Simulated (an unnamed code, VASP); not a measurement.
# ZnF2 in two plane-wave programs, part 2 of 2

Aim: how closely do two programs agree when they are given the same cell, functional and k mesh? The two relaxations start from unlike cells of this crystal (the structure described is the unnamed code's start), so only their ends are compared.

VASP 6.6.1 and the unnamed code.

So far: The starting structure; VASP: relaxation of cell and atoms, LDA; the unnamed code: relaxation of cell and atoms, LDA; Side by side.

## (5) VASP: relaxation of cell and atoms, PBE

Level of this step: PBE; plane waves and PAW (Zn, F) (VASP).

The relaxed volume is the usual yardstick between codes: in a stiff, nearly cubic crystal its relative difference is about their pressure difference at one cell divided by the bulk modulus.

Contents of INCAR:

```
SYSTEM = ZnF2
PREC = Accurate
ENCUT = 600
EDIFF = 1E-07
NELM = 120
ISMEAR = -1
SIGMA = 0.05
LREAL = .FALSE.
ALGO = Normal
GGA = PE
NBANDS = 32
LORBIT = 11
LWAVE = .FALSE.
LCHARG = .FALSE.
ISIF = 3
IBRION = 2
NSW = 80
EDIFFG = -0.005
LASPH = .TRUE.
GGA_COMPAT = .FALSE.
NELMIN = 4
EFERMI = MIDGAP
KPAR = 2
```

Contents of POSCAR:

```
ZnF2
1.0
    4.8014943226      0.0000000000      0.0000000000
    0.0000000000      4.8014943226      0.0000000000
    0.0000000000      0.0000000000      3.1843328996
Zn F
2 4
Direct
    0.0000000000      0.0000000000      0.0000000000
    0.5000000000      0.5000000000      0.5000000000
    0.3043374590      0.3043374590      0.0000000000
    0.1956625410      0.8043374590      0.5000000000
    0.6956625410      0.6956625410      0.0000000000
    0.8043374590      0.1956625410      0.5000000000
```

Contents of KPOINTS:

```
Automatic mesh
0
Gamma
6 6 9
0 0 0
```

The projector-augmented-wave data sets are Zn and F (PBE family, release 64).

Launch:

```
$ mpirun -np 2 vasp_std
```

Numbers of over 12 decimals in the logs are rounded to 6 here.

The program printed:

```text
[banner, memory and clock lines left out]
running    2 mpi-ranks, on    1 nodes
[...]
LDA part: xc-table for (Slater+PW92), standard interpolation
 POSCAR, INCAR and KPOINTS ok, starting setup
[...]
entering main loop
       N       E                     dE             d eps       ncg     rms          rms(c)
DAV:   1     0.630622370718E+03    0.63062E+03   -0.29720E+04  3216   0.241E+03
DAV:   2     0.452334426390E+02   -0.58539E+03   -0.55695E+03  3568   0.561E+02
DAV:   3    -0.245912344124E+02   -0.69825E+02   -0.69393E+02  3760   0.198E+02
DAV:   4    -0.261144088283E+02   -0.15232E+01   -0.15220E+01  3640   0.317E+01
[...]
DAV:  14    -0.232535983972E+02   -0.39963E-06   -0.25267E-05  4128   0.157E-01    0.849E-03
DAV:  15    -0.232535976626E+02    0.73466E-06   -0.12122E-05  4600   0.830E-02    0.308E-03
DAV:  16    -0.232535977255E+02   -0.62922E-07   -0.84019E-07  3648   0.612E-03
   1 F= -.23253598E+02 E0= -.23253598E+02  d E =-.232536E+02
[...]
N       E                     dE             d eps       ncg     rms          rms(c)
DAV:   1    -0.232538958059E+02   -0.29814E-03   -0.63214E-03  4072   0.102E+00    0.133E-01
DAV:   2    -0.232536342867E+02    0.26152E-03   -0.10706E-03  3840   0.364E-01    0.378E-02
DAV:   3    -0.232536153372E+02    0.18949E-04   -0.28151E-05  3688   0.179E-01    0.210E-02
DAV:   4    -0.232536096855E+02    0.56517E-05   -0.12598E-05  5184   0.636E-02    0.485E-03
DAV:   5    -0.232536098908E+02   -0.20533E-06   -0.37742E-06  3552   0.230E-02    0.139E-03
DAV:   6    -0.232536098725E+02    0.18295E-07   -0.11392E-07  1888   0.972E-03
   2 F= -.23253610E+02 E0= -.23253610E+02  d E =-.121471E-04
 trial-energy change:   -0.000012  1 .order   -0.000014   -0.000025   -0.000003
 step:   1.2687(harm=  1.1147)  dis= 0.00020  next Energy=   -23.253610 (dE=-0.125E-04)
 reached required accuracy - stopping structural energy minimisation
```

Parts of OUTCAR (step 5):

```text
  Total        0.0006905      0.0006905      0.0035433      0.0000000      0.0000000      0.0000000
  in kB        0.0150805      0.0150805      0.0773843      0.0000000      0.0000000      0.0000000
  external PRESSURE =       0.0358484 kB  Pullay stress =       0.0000000 kB

 POSITION                                       TOTAL-FORCE (eV/Angst)
 -----------------------------------------------------------------------------------
      0.00000      0.00000      3.18347         0.000000      0.000000      0.000000
      2.40022      2.40022      1.59174         0.000000      0.000000      0.000000
      1.46080      1.46080      0.00000        -0.003002     -0.003002      0.000000
      0.93943      3.86102      1.59174         0.003002     -0.003002      0.000000
      3.33965      3.33965      3.18347         0.003002      0.003002     -0.000000
      3.86102      0.93943      1.59174        -0.003002      0.003002     -0.000000
 -----------------------------------------------------------------------------------
    total drift:                                0.000000      0.000000     -0.000000

  FREE ENERGIE OF THE ION-ELECTRON SYSTEM (eV)
  ---------------------------------------------------
  free  energy   TOTEN  =       -23.2536098725 eV

  energy  without entropy=      -23.2536098725  energy(sigma->0) =      -23.25360987

[... 2 parts as in an earlier step ...]

[... 2 further parts left out ...]
[key lines of the parts left out:]
E-fermi :  -0.0158
```

## (6) the unnamed code: relaxation of cell and atoms, PBE

Its own start cell and the same functional, mesh and smearing now go to the unnamed code, which takes its cutoff from its data sets.

The two relaxations start from unlike cells of this crystal, so only their ends are compared.

Contents of input.yaml:

```yaml
crystal:
  lattice:
    - [4.7038, 0.0, 0.0]
    - [0.0, 4.7038, 0.0]
    - [0.0, 0.0, 3.1336]
  atoms:
    - { symbol: Zn, position: [0.0, 0.0, 0.0] }
    - { symbol: Zn, position: [0.5, 0.5, 0.5] }
    - { symbol: F, position: [0.3035, 0.3035, 0.0] }
    - { symbol: F, position: [0.1965, 0.8035, 0.5] }
    - { symbol: F, position: [0.6965, 0.6965, 0.0] }
    - { symbol: F, position: [0.8035, 0.1965, 0.5] }
kpoints:
  mp_grid: { grid: [6, 6, 9] }
scf:
  occupations: { method: fermi_dirac, width: 0.05 }
hamiltonian:
  xc: pbe
  pseudopotentials: { kind: paw, paw: { folder: soft_1 } }
relax:
  f_tol: 0.01
  max_steps: 60
  cell: { stress_tol: 0.02 }
output:
  forces: true
  stress: true
  write_density: true
  write_potential: true
  elf: true
  volumetric_format: npy
```

Launch:

```
$ dft run input.yaml --threads 4 --pin off --max-ram 10240MiB --backend cpu --events-out ev --progress --plain --runs-dir out
```

The program printed:

```text
[...]
Crystal: 6 atoms, lattice volume = 69.333 Å³
Basis set: ecut = 420 eV, 1379 PW (Γ), exchange–correlation on 64×64×48 points (8 copies of the dense FFT grid, shifted against one another)
Bands: 32, of which v1, the nominal top of the filled ones, is band 26 counted from 1 (25 counted from 0)
Symmetry: 16 space group operations
[...]
k-points: 50 of 324
[...]
cell:  # Å, volume = 73.1909 Å³
    - [4.801253, 0, 0.0]
    - [0, 4.801253, 0.0]
    - [0.0, 0.0, 3.175030]
  atoms:
    - { symbol: Zn, position: [0, 0, 0.0] }
    - { symbol: Zn, position: [0.5, 0.5, 0.500000] }
    - { symbol: F, position: [0.304404, 0.304404, 0.0] }
    - { symbol: F, position: [0.195596, 0.804404, 0.500000] }
    - { symbol: F, position: [0.695596, 0.695596, 0.0] }
    - { symbol: F, position: [0.804404, 0.195596, 0.500000] }
[key lines of the parts left out:]
SCF converged after 7 iterations
Free energy (F): -9874.214382 eV
Fermi energy:    4.735901 eV
P = ⅓ Tr σ = 0.0068 GPa (0.068 kbar)
```

Elapsed: 17 s, on 4 threads of Arm Neoverse V2, shared host; peak memory 0.42 GiB.

## (7) Differences

Both answers:

| quantity | unnamed code | VASP | difference |
| --- | --- | --- | --- |
| volume (Å³) | 73.19 | 73.36 | -0.23 % |
| edge a after relaxation, in the typed setting (Å) | 4.801 | 4.800 | +0.02 % |
| edge c after relaxation, in the typed setting (Å) | 3.175 | 3.183 | -0.27 % |

## (8) VASP: relaxation of cell and atoms, RPBE

The relaxed volume is the usual yardstick between codes: in a stiff, nearly cubic crystal its relative difference is about their pressure difference at one cell divided by the bulk modulus.

Changes to INCAR since step 5:

```diff
@@ -9,3 +9,3 @@
 ALGO = Normal
-GGA = PE
+GGA = RP
 NBANDS = 32
```

Contents of POSCAR:

```
ZnF2
1.0
    4.8970309222      0.0000000000      0.0000000000
    0.0000000000      4.8970309222      0.0000000000
    0.0000000000      0.0000000000      3.2175952638
Zn F
2 4
Direct
    0.0000000000      0.0000000000      0.0000000000
    0.5000000000      0.5000000000      0.5000000000
    0.3055100640      0.3055100640      0.0000000000
    0.1944899360      0.8055100640      0.5000000000
    0.6944899360      0.6944899360      0.0000000000
    0.8055100640      0.1944899360      0.5000000000
```

KPOINTS is that of step 5.

Launch:

```
$ mpirun -np 2 vasp_std
```

The program printed:

```text
[banner, memory and clock lines left out]
running    2 mpi-ranks, on    1 nodes
[...]
|                                                                             |
|               ----> ADVICE to this user running VASP <----                  |
|                                                                             |
|     You enforced a specific xc type in the INCAR file but a different       |
|     [... a line on the potential file left out ...]
|     I HOPE YOU KNOW WHAT YOU ARE DOING!                                     |
|                                                                             |

 LDA part: xc-table for (Slater+PW92), standard interpolation
 POSCAR, INCAR and KPOINTS ok, starting setup
[...]
entering main loop
       N       E                     dE             d eps       ncg     rms          rms(c)
DAV:   1     0.640887684262E+03    0.64089E+03   -0.29790E+04  3200   0.238E+03
DAV:   2     0.478546629913E+02   -0.59303E+03   -0.56414E+03  3608   0.561E+02
DAV:   3    -0.230497456300E+02   -0.70904E+02   -0.70449E+02  3672   0.198E+02
DAV:   4    -0.246258933930E+02   -0.15761E+01   -0.15745E+01  3624   0.322E+01
[...]
DAV:  15    -0.215597963386E+02    0.66357E-06   -0.17751E-05  4704   0.952E-02    0.368E-03
DAV:  16    -0.215597964328E+02   -0.94127E-07   -0.18236E-06  3592   0.938E-03    0.117E-03
DAV:  17    -0.215597964797E+02   -0.46969E-07   -0.96110E-08  2544   0.612E-03
   1 F= -.21559796E+02 E0= -.21559796E+02  d E =-.215598E+02
[... from here on, the cycles between the ionic steps are left out ...]
   2 F= -.21559864E+02 E0= -.21559864E+02  d E =-.672753E-04
   3 F= -.21559863E+02 E0= -.21559863E+02  d E =-.663552E-04
   4 F= -.21559864E+02 E0= -.21559864E+02  d E =-.677130E-04
   5 F= -.21559864E+02 E0= -.21559864E+02  d E =-.678047E-04
   6 F= -.21559864E+02 E0= -.21559864E+02  d E =-.677313E-04
   7 F= -.21559874E+02 E0= -.21559874E+02  d E =-.957187E-05
[...]
trial-energy change:   -0.000010  1 .order   -0.000010   -0.000012   -0.000009
 step:   4.0275(harm=  4.2073)  dis= 0.00089  next Energy=   -21.559888 (dE=-0.241E-04)
 reached required accuracy - stopping structural energy minimisation
```

From OUTCAR (step 8):

```text
  Total       -0.0095353     -0.0095353      0.0089359      0.0000000      0.0000000      0.0000000
  in kB       -0.1983525     -0.1983525      0.1858833      0.0000000      0.0000000      0.0000000
  external PRESSURE =      -0.0702739 kB  Pullay stress =       0.0000000 kB

 POSITION                                       TOTAL-FORCE (eV/Angst)
 -----------------------------------------------------------------------------------
      0.00000      4.89372      0.00000         0.000000      0.000000      0.000000
      2.44686      2.44686      1.60805         0.000000      0.000000      0.000000
      1.49470      1.49470      0.00000        -0.003521     -0.003521      0.000000
      0.95216      3.94156      1.60805         0.003521     -0.003521      0.000000
      3.39902      3.39902      0.00000         0.003521      0.003521      0.000000
      3.94156      0.95216      1.60805        -0.003521      0.003521      0.000000
 -----------------------------------------------------------------------------------
    total drift:                               -0.000000      0.000000      0.000000

  FREE ENERGIE OF THE ION-ELECTRON SYSTEM (eV)
  ---------------------------------------------------
  free  energy   TOTEN  =       -21.5598737829 eV

  energy  without entropy=      -21.5598737829  energy(sigma->0) =      -21.55987378

[... 2 parts as in an earlier step ...]

[... 2 further parts left out ...]
[key lines of the parts left out:]
E-fermi :  -0.2135
```

## (9) the unnamed code: relaxation of cell and atoms, RPBE

Its own start cell and the same functional, mesh and smearing now go to the unnamed code, which takes its cutoff from its data sets.

The two relaxations start from unlike cells of this crystal, so only their ends are compared.

Changes to input.yaml since step 6:

```diff
@@ -17,3 +17,3 @@
 hamiltonian:
-  xc: pbe
+  xc: rpbe
   pseudopotentials: { kind: paw, paw: { folder: soft_1 } }
@@ -26,5 +26 @@
   stress: true
-  write_density: true
-  write_potential: true
-  elf: true
-  volumetric_format: npy
```

Launch:

```
$ dft run input.yaml --threads 4 --pin off --max-ram 10240MiB --backend cpu --events-out ev --progress --plain --runs-dir out
```

The program printed:

```text
[...]
Crystal: 6 atoms, lattice volume = 69.333 Å³
Basis set: ecut = 420 eV, 1379 PW (Γ), exchange–correlation on 64×64×48 points (8 copies of the dense FFT grid, shifted against one another)
Bands: 32, of which v1, the nominal top of the filled ones, is band 26 counted from 1 (25 counted from 0)
Symmetry: 16 space group operations
[...]
k-points: 50 of 324
[...]
cell:  # Å, volume = 76.9439 Å³
    - [4.897785, 0, 0.0]
    - [0, 4.897785, 0.0]
    - [0.0, 0.0, 3.207558]
  atoms:
    - { symbol: Zn, position: [0, 0, 0.0] }
    - { symbol: Zn, position: [0.5, 0.5, 0.5] }
    - { symbol: F, position: [0.305778, 0.305778, 0.0] }
    - { symbol: F, position: [0.194222, 0.805778, 0.5] }
    - { symbol: F, position: [0.694222, 0.694222, 0.0] }
    - { symbol: F, position: [0.805778, 0.194222, 0.5] }
[key lines of the parts left out:]
SCF converged after 8 iterations
Free energy (F): -9893.317336 eV
Fermi energy:    4.302670 eV
P = ⅓ Tr σ = 0.0001 GPa (0.001 kbar)
```

Wall time 16 s (4 threads of Arm Neoverse V2, shared host); peak memory 0.42 GiB.

## (10) Comparison

What differs besides the data sets and the points named for the pairs above, as far as they apply: the unnamed code makes its cores anew for this functional, VASP keeps those of its PBE data sets. Total energies have different zeros and are not compared.

The two programs side by side:

| quantity | unnamed code | VASP | difference |
| --- | --- | --- | --- |
| volume (Å³) | 76.94 | 77.02 | -0.10 % |
| edge a after relaxation, in the typed setting (Å) | 4.898 | 4.894 | +0.08 % |
| edge c after relaxation, in the typed setting (Å) | 3.208 | 3.216 | -0.26 % |

## (11) Results

```json
{"difference in volume (relaxation of cell and atoms, LDA)": "-0.44 %", "difference in edge c after relaxation, in the typed setting (relaxation of cell and atoms, PBE)": "-0.27 %", "difference in edge c after relaxation, in the typed setting (relaxation of cell and atoms, RPBE)": "-0.26 %"}
```

The difference in volume is -0.44 % (relaxation of cell and atoms, LDA), within the 1.2 % picked in this series as the mark of a large difference, as far as the stopping tolerances let one tell. 2 further pairs of this series are not shown here. How closely two codes agree says nothing of how well the functional describes the real material.

[Lines on the potential files, build, host, timing and source positions are cut from VASP's logs without a mark.]

[Logs are printed without paths, hosts, clocks, repeated set-up lines and the standing remarks that a program may print on its own settings, such as how far it seeks lower states.]

[Hosts, paths, dates, database ids (printed as entryN), source tags and the programs' standing remarks are cut or masked in the printed files.]

[VASP runs that did not converge can be left out without a line of their own.]
